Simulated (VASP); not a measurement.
## VASP 6.6.1 run: KMgH$_{3}$

INCAR

```
METAGGA = MS2
SIGMA = 0.02
IBRION = -1
EDIFF = 1E-7
NBANDS = 15
ENCUT = 520
LREAL = .FALSE.
LWAVE = .FALSE.
NELM = 95
LCHARG = .FALSE.
ISMEAR = -1
LASPH = .TRUE.
ISIF = 2
NSW = 0
PREC = Accurate
```

KPOINTS

```
KPOINTS created by Atomic Simulation Environment
0
Gamma
2 2 2
0 0 0
```

POSCAR

```
K  Mg H
 1.0000000000000000
     3.9919940818000001   -0.1147698299000000    0.0000000000000000
    -0.1147698299000000    3.9919940818000001    0.0000000000000000
     0.0000000000000000    0.0000000000000000    3.9919940818000001
 K   Mg  H
   1   1   3
Cartesian
  0.0000000000000000  0.0000000000000000  0.0000000000000000
  1.9386121259500000  1.9386121259500000  1.9959970409000001
 -0.0573849149500000  1.9959970409000001  1.9959970409000001
  1.9959970409000001 -0.0573849149500000  1.9959970409000001
  1.9386121259500000  1.9386121259500000  0.0000000000000000
```

The recommended PBE PAW datasets give the neutral cell 14 valence electrons.

Command

```
mpirun -np 1 vasp_std
```

Problem. Predict the outcome of this run.

Solution. It converged. Results: gap between bands v and c on the k mesh 3.00 eV; least direct gap on the k mesh 4.90 eV; pressure 0.2 GPa. Band v is the last that the valence electrons fill when counted band by band, and c is the next.

OSZICAR

```
N       E                     dE             d eps       ncg     rms          rms(c)
DAV:   1     0.340111555866E+02    0.34011E+02   -0.55508E+03   180   0.769E+02
DAV:   2    -0.275745834467E+02   -0.61586E+02   -0.58714E+02   236   0.201E+02
DAV:   3    -0.305210387682E+02   -0.29465E+01   -0.29079E+01   306   0.330E+01
DAV:   4    -0.305873485733E+02   -0.66310E-01   -0.66195E-01   217   0.407E+00
DAV:   5    -0.305900156912E+02   -0.26671E-02   -0.26666E-02   261   0.548E-01    0.711E+00
DAV:   6    -0.247092969415E+02    0.58807E+01   -0.19599E+01   229   0.232E+01    0.493E+00
DAV:   7    -0.240649690842E+02    0.64433E+00   -0.71923E-01   196   0.754E+00    0.247E+00
DAV:   8    -0.240016316308E+02    0.63337E-01   -0.59072E-01   222   0.651E+00    0.100E+00
DAV:   9    -0.240226900120E+02   -0.21058E-01   -0.39287E-02   208   0.175E+00    0.730E-01
DAV:  10    -0.240353883642E+02   -0.12698E-01   -0.21350E-02   283   0.138E+00    0.245E-01
DAV:  11    -0.240332013360E+02    0.21870E-02   -0.17140E-03   243   0.421E-01    0.132E-01
DAV:  12    -0.240338845482E+02   -0.68321E-03   -0.20914E-03   275   0.460E-01    0.115E-01
DAV:  13    -0.240338733086E+02    0.11240E-04   -0.59071E-05   229   0.790E-02    0.411E-02
DAV:  14    -0.240339056829E+02   -0.32374E-04   -0.61422E-05   243   0.806E-02    0.205E-02
DAV:  15    -0.240339132414E+02   -0.75584E-05   -0.10314E-05   253   0.361E-02    0.341E-03
DAV:  16    -0.240339147086E+02   -0.14672E-05   -0.57421E-07   250   0.897E-03    0.211E-03
DAV:  17    -0.240339138548E+02    0.85378E-06   -0.33189E-07   267   0.591E-03    0.150E-04
DAV:  18    -0.240339137113E+02    0.14356E-06   -0.13890E-08   181   0.109E-03    0.534E-04
DAV:  19    -0.240339138487E+02   -0.13742E-06   -0.79359E-09   160   0.776E-04    0.837E-05
DAV:  20    -0.240339138399E+02    0.87465E-08   -0.25233E-09   174   0.268E-04
   1 F= -.24033914E+02 E0= -.24033914E+02  d E =-.297417E-11
```

On sound settings PBE gives a gap of 2.49 eV on its mesh and a pressure of 0.8 GPa for the intended cell.

Time and hardware: the VASP run behind this (5 atoms in its input) took 28 s of wall time on one MPI rank of Intel Xeon Platinum 8488C. The host was shared with other jobs.
